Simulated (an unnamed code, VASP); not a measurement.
# CsPbBr3 in two plane-wave programs

One calculation is typed for both programs; each brings its own data sets and cutoff. How far apart do they land?

Main program and level: unnamed code; plane waves, with VASP 6.6.1 beside it; single point at PBE.

### Step 1. The structure

The structure is cubic, space group Pm-3m (No. 221). Conventional cell: a = 5.949 Å, b = 5.949 Å, c = 5.949 Å, α = 90.00°, β = 90.00°, γ = 90.00°. Pb has 6 Br at 2.97 Å nearest. Nearest to Cs lie 12 Br at 4.21 Å. Nearest to Br lie 2 Pb at 2.97 Å and 4 Cs at 4.21 Å. Farther neighbours and most contacts between anions are not listed.

### Step 2. The unnamed code: single point, PBE

The unnamed code runs on its default PAW (the set named soft_2) files.

With cell and atoms fixed, the geometry can't cause a difference; cores, projectors, grids and the points listed under the comparison can.

Contents of input.yaml:

```yaml
crystal:
  lattice:
    - [5.94863082, 0.0, 0.0]
    - [0.0, 5.94863082, 0.0]
    - [0.0, 0.0, 5.94863082]
  atoms:
    - { symbol: Pb, position: [0.5, 0.5, 0.5] }
    - { symbol: Cs, position: [0.0, 0.0, 0.0] }
    - { symbol: Br, position: [0.5, 0.5, 0.0] }
    - { symbol: Br, position: [0.5, 0.0, 0.5] }
    - { symbol: Br, position: [0.0, 0.5, 0.5] }
hamiltonian:
  xc: pbe
  pseudopotentials: { kind: paw }
kpoints:
  mp_grid: { grid: [4, 4, 4] }
scf:
  occupations: { method: gaussian, width: 0.01 }
  n_extra_bands: 5
output:
  forces: true
  stress: true
  eigenvalues: true
  write_density: true
  write_potential: true
  elf: true
  volumetric_format: npy
```

Run with:

```sh
> dft run input.yaml --threads 2 --pin off --max-ram 4608MiB --backend cpu --events-out ev --progress --plain --runs-dir out
```

Numbers of over 12 decimals in the logs are rounded to 6 here.

Output:

```text
scf.n_extra_bands = 5 over 22 filled bands (N_el = 44.0): the run solves 27 bands
Engine: dft, aarch64-unknown-linux-gnu
Pseudopotentials: kind: paw
Pseudopotential: Pb, paw, valence charge 14, recommended cutoff 420 eV (normal), Pb.paw
Pseudopotential: Cs, paw, valence charge 9, recommended cutoff 420 eV (normal), Cs.paw
Pseudopotential: Br, paw, valence charge 7, recommended cutoff 420 eV (normal), Br.paw
Functional definition: PBE
  parameter kappa = 0.804
  parameter beta = 0.066725
  exchange = pbe_x(kappa = kappa, mu = beta*pi^2/3)
  correlation = pbe_c(beta = beta)
Crystal: 5 atoms, lattice volume = 210.499 Å³
Basis set: ecut = 420 eV, 4067 PW (Γ), exchange–correlation on 80×80×80 points (8 copies of the dense FFT grid, shifted against one another)
Bands: 27, of which v1, the nominal top of the filled ones, is band 22 counted from 1 (21 counted from 0)
Symmetry: 48 space group operations
Space group: Pm-3m (ITA 221), of the structure as read, at distance tolerance 5.9e-5 Å
k-points: 10 of 64
Non-local potential: Pb, projectors of the file, l = 0: 2, l = 1: 2, l = 2: 2, l = 3: 2
Non-local potential: Cs, projectors of the file, l = 0: 3, l = 1: 2, l = 2: 2, l = 3: 2
Non-local potential: Br, projectors of the file, l = 0: 2, l = 1: 2, l = 2: 2
PAW form: soft (Blöchl's): semilocal exchange-correlation on the pseudo side does not see the compensation charge
PAW one-centre angular grid: Pb, 590 points (default); XC on 64 Gauss nodes
PAW one-centre angular grid: Cs, 194 points (default); XC on 64 Gauss nodes
PAW one-centre angular grid: Br, 110 points (default); XC on 64 Gauss nodes
Initial density: superposition of atomic densities (neutral atoms: chi_scale 0, normalization atom), corrected by the library's trained network
Initial wavefunctions: pseudopotential atomic-orbital guess
Functional: x = pbe(κ = 0.804, μ = 0.219515), c = pbe(β = 0.066725)
SCF iter   1: F=—  HF=-25933.240186 eV  |F-HF|=—  |Δ(HF+E_count)|=         —  Δρ=5.51e-4  dr2=9.17e-4  ethr=1.77e-3  ⟨swp⟩=8.9  Hψ=1463  notcnv=0
preconditioner: auto → Resta (q_TF=auto, 2.102 Å⁻¹)  ε∞=2.7  [insulator: Δε(μ)=1.692 eV  Ē_g=12.698 eV  σ=0.010 eV  W_gap=1.00  n_scr=26 (ndim 8)  ℏωp=16.6 eV  f_vac=0.061  D(μ)=0.00/eV (n_scr^D=0)  ε∞_Penn≈2.7]
SCF iter   2: F=—  HF=-25933.239586 eV  |F-HF|=—  |Δ(HF+E_count)|=   5.99e-4  Δρ=2.74e-4  dr2=1.96e-4  ethr=2.08e-6  ⟨swp⟩=3.0  Hψ=779  notcnv=0  defer=10
SCF iter   3: F=—  HF=-25933.239663 eV  |F-HF|=—  |Δ(HF+E_count)|=   7.63e-5  Δρ=9.04e-5  dr2=1.40e-5  ethr=4.44e-7  ⟨swp⟩=2.0  Hψ=505  notcnv=0  defer=10
SCF iter   4: F=—  HF=-25933.239754 eV  |F-HF|=—  |Δ(HF+E_count)|=   9.11e-5  Δρ=3.35e-5  dr2=2.52e-6  ethr=3.19e-8  ⟨swp⟩=2.0  Hψ=409  notcnv=0  defer=10
SCF iter   5: F=—  HF=-25933.239761 eV  |F-HF|=—  |Δ(HF+E_count)|=   7.11e-6  Δρ=5.26e-6  dr2=1.02e-7  ethr=5.73e-9  ⟨swp⟩=2.0  Hψ=453  notcnv=0  defer=10
SCF iter   6: F=-25933.239761 eV  HF=-25933.239761 eV  |F-HF|=6.97e-9  |Δ(HF+E_count)|=   2.77e-7  Δρ=8.35e-7  dr2=1.64e-9  ethr=2.27e-10  ⟨swp⟩=14.8  Hψ=2168  notcnv=0
SCF 1 converged in 6 iterations: F = -25933.239761 eV  dr2 = 1.64e-9
  greatest PAW one-centre occupation: 0.982 electrons in one spin orbital (limit 2), on the Pb atom at site 0 (counted from 0), in its partial waves of l = 2
SCF converged after 6 iterations
Free energy (F): -25933.239761 eV
Harris-Foulkes:  -25933.239761 eV  (|F-HF|=6.97e-9)
Internal energy: -25933.239761 eV  (E = F + TS)
E sigma→0 (E₀):  -25933.239761 eV
Fermi energy:    4.127248 eV
--- Per-component energies (eV) ---
  E_band       = -254.666901
  E_kinetic    = 828.594930
  E_local      = -2704.019297  (includes V_loc(G=0)·N_el)
  E_nonlocal   = 590.938816
  E_hartree    = 992.519717
  E_xc         = -1189.296340
  E_vxc        = -570.084768  (∫ρ·V_xc dr)
  E_paw        = -22209.273804  (= ΣΔE_a)
  E_vpaw       = -385.135691  (= ΣTr[D̂ρ^β])
  E_aug_tail   = 0.000041  (compensation charges beyond the density's cutoff)
  E_ewald      = -2242.703825
  E_smearing   = -0.000000  (= −TS)
  E_closure    = -0.000000  (closes the sum)
  Σ components = -25933.239761   (vs F -25933.239761, Δ=0.00e0)
--- Forces (eV/Å), atoms counted from 1 ---
  atom   1  Pb     0.00000000    -0.00000000     0.00000000
  atom   2  Cs    -0.00000000     0.00000000     0.00000000
  atom   3  Br     0.00000000     0.00000000     0.00000000
  atom   4  Br     0.00000000    -0.00000000     0.00000000
  atom   5  Br     0.00000000    -0.00000000     0.00000000
  max |Σ_I F_I| component: 1.46e-28 eV/Å
--- Stress (GPa, compression-positive) ---
        0.620568       0.000000       0.000000
        0.000000       0.620568       0.000000
        0.000000       0.000000       0.620568
  P = ⅓ Tr σ = 0.6206 GPa (6.206 kbar)
--- Band table (eV; the first three rows and the last of 10) ---
  k-point 0: bands = [... 18 lower, 1.3778, 1.4784, 1.4784, 1.4784, 6.4622, 7.6202, 7.6202, 8.3609, ... 1 higher]
  k-point 1: bands = [... 18 lower, 1.3185, 1.4260, 1.4260, 1.4892, 6.9870, 7.5975, 7.9829, 8.0380, ... 1 higher]
  k-point 2: bands = [... 18 lower, 1.2617, 1.3855, 1.3855, 1.9810, 5.9310, 7.8699, 8.4875, 8.5779, ... 1 higher]
  k-point 9: bands = [... 18 lower, 1.8303, 1.8303, 1.8303, 3.2877, 4.9669, 4.9669, 4.9669, 7.9571, ... 1 higher]
```

The job ended after 4.4 s (2 threads of Arm Neoverse N1, shared host; peak memory 0.46 GiB).

The column dr2 measures how far the density is from self-consistency, as an energy; F and HF (Harris–Foulkes) agree once it is small.

The run ends at a pressure of 0.62 GPa.

### Step 3. VASP: single point, PBE

The same cell, functional, mesh and smearing now go to VASP, with its own data sets and cutoff.

Lines of VASP's logs that name or quote its potential files are left out.

Contents of INCAR:

```
SYSTEM = CsPbBr3
PREC = Accurate
ENCUT = 400
EDIFF = 1E-07
NELM = 100
ISMEAR = 0
SIGMA = 0.01
LREAL = .FALSE.
ALGO = Normal
GGA = PE
NBANDS = 28
LORBIT = 11
LWAVE = .FALSE.
LCHARG = .FALSE.
KPAR = 2
```

Contents of POSCAR:

```
CsPbBr3
1.0
    5.9486308200      0.0000000000      0.0000000000
    0.0000000000      5.9486308200      0.0000000000
    0.0000000000      0.0000000000      5.9486308200
Pb Cs Br
1 1 3
Direct
    0.5000000000      0.5000000000      0.5000000000
    0.0000000000      0.0000000000      0.0000000000
    0.5000000000      0.5000000000      0.0000000000
    0.5000000000      0.0000000000      0.5000000000
    0.0000000000      0.5000000000      0.5000000000
```

Contents of KPOINTS:

```
Automatic mesh
0
Gamma
4 4 4
0 0 0
```

Potentials, in the order of the species: Pb_d, Cs_sv and Br (PBE family, release 64).

Run with:

```sh
> mpirun -np 2 vasp_std
```

Output:

```text
[banner, memory and clock lines left out]
running    2 mpi-ranks, on    1 nodes
 distrk:  each k-point on    1 cores,    2 groups
 distr:  one band on    1 cores,    1 groups

 POSCAR found type information on POSCAR PbCsBr
 POSCAR found :  3 types and       5 ions
 LDA part: xc-table for (Slater+PW92), standard interpolation
 POSCAR, INCAR and KPOINTS ok, starting setup
 FFT: planning ... GRIDC
 FFT: planning ... GRID_SOFT
 FFT: planning ... GRID
 WAVECAR not read
 entering main loop
       N       E                     dE             d eps       ncg     rms          rms(c)
DAV:   1     0.353254815770E+03    0.35325E+03   -0.16373E+04   560   0.114E+03
DAV:   2     0.230930224496E+02   -0.33016E+03   -0.31929E+03   708   0.284E+02
DAV:   3    -0.152470455251E+02   -0.38340E+02   -0.38141E+02   664   0.111E+02
DAV:   4    -0.164611768375E+02   -0.12141E+01   -0.12119E+01   700   0.260E+01
DAV:   5    -0.164930846085E+02   -0.31908E-01   -0.31894E-01   736   0.352E+00    0.405E+00
DAV:   6    -0.159007419892E+02    0.59234E+00   -0.98870E-01   808   0.963E+00    0.234E+00
DAV:   7    -0.158483061470E+02    0.52436E-01   -0.51078E-01   820   0.386E+00    0.102E+00
DAV:   8    -0.158588046475E+02   -0.10499E-01   -0.61073E-02   684   0.204E+00    0.184E-01
DAV:   9    -0.158584236064E+02    0.38104E-03   -0.91054E-03   792   0.744E-01    0.104E-01
DAV:  10    -0.158587623403E+02   -0.33873E-03   -0.10437E-03   664   0.167E-01    0.483E-02
DAV:  11    -0.158588545920E+02   -0.92252E-04   -0.20285E-04   668   0.114E-01    0.818E-03
DAV:  12    -0.158588564601E+02   -0.18681E-05   -0.35606E-05   852   0.519E-02    0.924E-03
DAV:  13    -0.158588560160E+02    0.44404E-06   -0.46232E-06   788   0.137E-02    0.308E-03
DAV:  14    -0.158588562039E+02   -0.18789E-06   -0.77375E-07   764   0.719E-03    0.119E-03
DAV:  15    -0.158588562410E+02   -0.37063E-07   -0.33444E-08   408   0.128E-03
   1 F= -.15858856E+02 E0= -.15858856E+02  d E =-.480759E-15
```

OUTCAR, selected parts (step 3):

```text
ion  position               nearest neighbor table
   1  0.500  0.500  0.500-   3 2.97   4 2.97   5 2.97   3 2.97   4 2.97   5 2.97
   2  0.000  0.000  0.000-
   3  0.500  0.500  0.000-   1 2.97   1 2.97
   4  0.500  0.000  0.500-   1 2.97   1 2.97
   5  0.000  0.500  0.500-   1 2.97   1 2.97

  LATTYP: Found a simple cubic cell.
 ALAT       =     5.9486308200

 Subroutine GETGRP returns: Found 48 space group operations
 (whereof 48 operations were pure point group operations)

The static configuration has the point symmetry O_h .

 Found     10 irreducible k-points:

   k-points           NKPTS =     10   k-points in BZ     NKDIM =     10   number of bands    NBANDS=     28

   dimension x,y,z NGX =    40 NGY =   40 NGZ =   40
   dimension x,y,z NGXF=    80 NGYF=   80 NGZF=   80

   ENCUT  =  400.0 eV  29.40 Ry    5.42 a.u.   9.70  9.70  9.70*2*pi/ulx,y,z

   NELECT =      44.0000    total number of electrons

 k-points in reciprocal lattice and weights: Automatic mesh
   0.00000000  0.00000000  0.00000000       0.016
   0.25000000  0.00000000  0.00000000       0.094
   0.50000000  0.00000000  0.00000000       0.047
   0.25000000  0.25000000  0.00000000       0.188
   0.50000000  0.25000000  0.00000000       0.188
   0.50000000  0.50000000  0.00000000       0.047
   0.25000000  0.25000000  0.25000000       0.125
   0.50000000  0.25000000  0.25000000       0.188
   0.50000000  0.50000000  0.25000000       0.094
   0.50000000  0.50000000  0.50000000       0.016

 average (electrostatic) potential at core
       1 -96.3221       2 -50.2302       3 -64.0975       4 -64.0975       5 -64.0975

 E-fermi :   0.9128

 k-point     1 :       0.0000    0.0000    0.0000
  band No.  band energies     occupation
    ...
     18      -1.0361      2.00000
     19      -1.0361      2.00000
     20      -0.9370      2.00000
     21      -0.9370      2.00000
     22      -0.9370      2.00000
     23       4.0446      0.00000
     24       5.2033      0.00000
     25       5.2033      0.00000
     26       5.9439      0.00000
     27       5.9439      0.00000
    ...

 k-point     2 :       0.2500    0.0000    0.0000
  band No.  band energies     occupation
    ...
     18      -1.0996      2.00000
     19      -1.0961      2.00000
     20      -0.9893      2.00000
     21      -0.9893      2.00000
     22      -0.9278      2.00000
     23       4.5692      0.00000
     24       5.1781      0.00000
     25       5.5675      0.00000
     26       5.6223      0.00000
     27       6.1365      0.00000
    ...

 k-point     3 :       0.5000    0.0000    0.0000
  band No.  band energies     occupation
    ...
     18      -1.1761      2.00000
     19      -1.1535      2.00000
     20      -1.0300      2.00000
     21      -1.0300      2.00000
     22      -0.4408      2.00000
     23       3.5129      0.00000
     24       5.4527      0.00000
     25       6.0726      0.00000
     26       6.1613      0.00000
     27       6.1748      0.00000
    ...

  Total        0.7639894      0.7639894      0.7639894      0.0000000      0.0000000     -0.0000000
  in kB        5.8149618      5.8149618      5.8149618      0.0000000      0.0000000     -0.0000000
  external PRESSURE =       5.8149618 kB  Pullay stress =       0.0000000 kB

  energy-cutoff  :      400.00
  volume of cell :      210.50
      direct lattice vectors                 reciprocal lattice vectors
     5.948630820  0.000000000  0.000000000     0.168105910  0.000000000  0.000000000
     0.000000000  5.948630820  0.000000000     0.000000000  0.168105910  0.000000000
     0.000000000  0.000000000  5.948630820     0.000000000  0.000000000  0.168105910

 POSITION                                       TOTAL-FORCE (eV/Angst)
 -----------------------------------------------------------------------------------
      2.97432      2.97432      2.97432         0.000000      0.000000      0.000000
      0.00000      0.00000      0.00000         0.000000      0.000000      0.000000
      2.97432      2.97432      0.00000         0.000000      0.000000      0.000000
      2.97432      0.00000      2.97432         0.000000      0.000000      0.000000
      0.00000      2.97432      2.97432         0.000000      0.000000      0.000000
 -----------------------------------------------------------------------------------
    total drift:                               -0.000000      0.000000     -0.000000

  FREE ENERGIE OF THE ION-ELECTRON SYSTEM (eV)
  ---------------------------------------------------
  free  energy   TOTEN  =       -15.8588562410 eV

  energy  without entropy=      -15.8588562410  energy(sigma->0) =      -15.85885624

 total charge
# of ion       s       p       d       tot
------------------------------------------
    1        1.506   0.451   9.850  11.807
    2        1.838   4.712   0.010   6.560
    3        1.610   3.255   0.007   4.871
    4        1.610   3.255   0.007   4.871
    5        1.610   3.255   0.007   4.871
--------------------------------------------------
tot          8.173  14.926   9.880  32.980

[... 3 further parts left out ...]
```

The run ends at a pressure of 0.58 GPa.

### Step 4. Comparison

Known differences besides the potentials themselves: the cutoff is 420 eV in the unnamed code and 400 eV in VASP; VASP leaves aspherical gradient terms in its spheres out (LASPH is not set), the unnamed code keeps them. Total energies have different zeros and are not compared.

Compared:

```csv
quantity,unnamed code,VASP,difference
pressure (GPa),0.62,0.58,+0.04
gap on the k mesh (eV),1.679,1.687,-0.008
```

A gap on the mesh is an upper bound, since the band edges may lie between its points; neither run holds spin-orbit coupling, which can move the band edges of a compound of Pb. The unnamed code's pressure holds a Pulay correction of 0.01 GPa; VASP's holds none.

### Step 5. What came out

| Property | Result |
| --- | --- |
| difference in gap on the k mesh (single point, PBE) | -0.0080 eV |

What this shows: The difference in gap on the k mesh is -0.0080 eV (single point, PBE), within the 0.08 eV picked in this series as the mark of a large difference. 1 further run of this series is not shown here. Such differences can come from data sets, numerical settings and the points named under the comparisons, not from the functional's error against experiment.

[Lines on the potential files, build, host, timing and source positions are cut from VASP's logs without a mark.]

[Logs are printed without paths, hosts, clocks, repeated set-up lines and the standing remarks that a program may print on its own settings, such as how far it seeks lower states.]

[Hosts, paths, dates, database ids (printed as entryN), source tags and the programs' standing remarks are cut or masked in the printed files.]
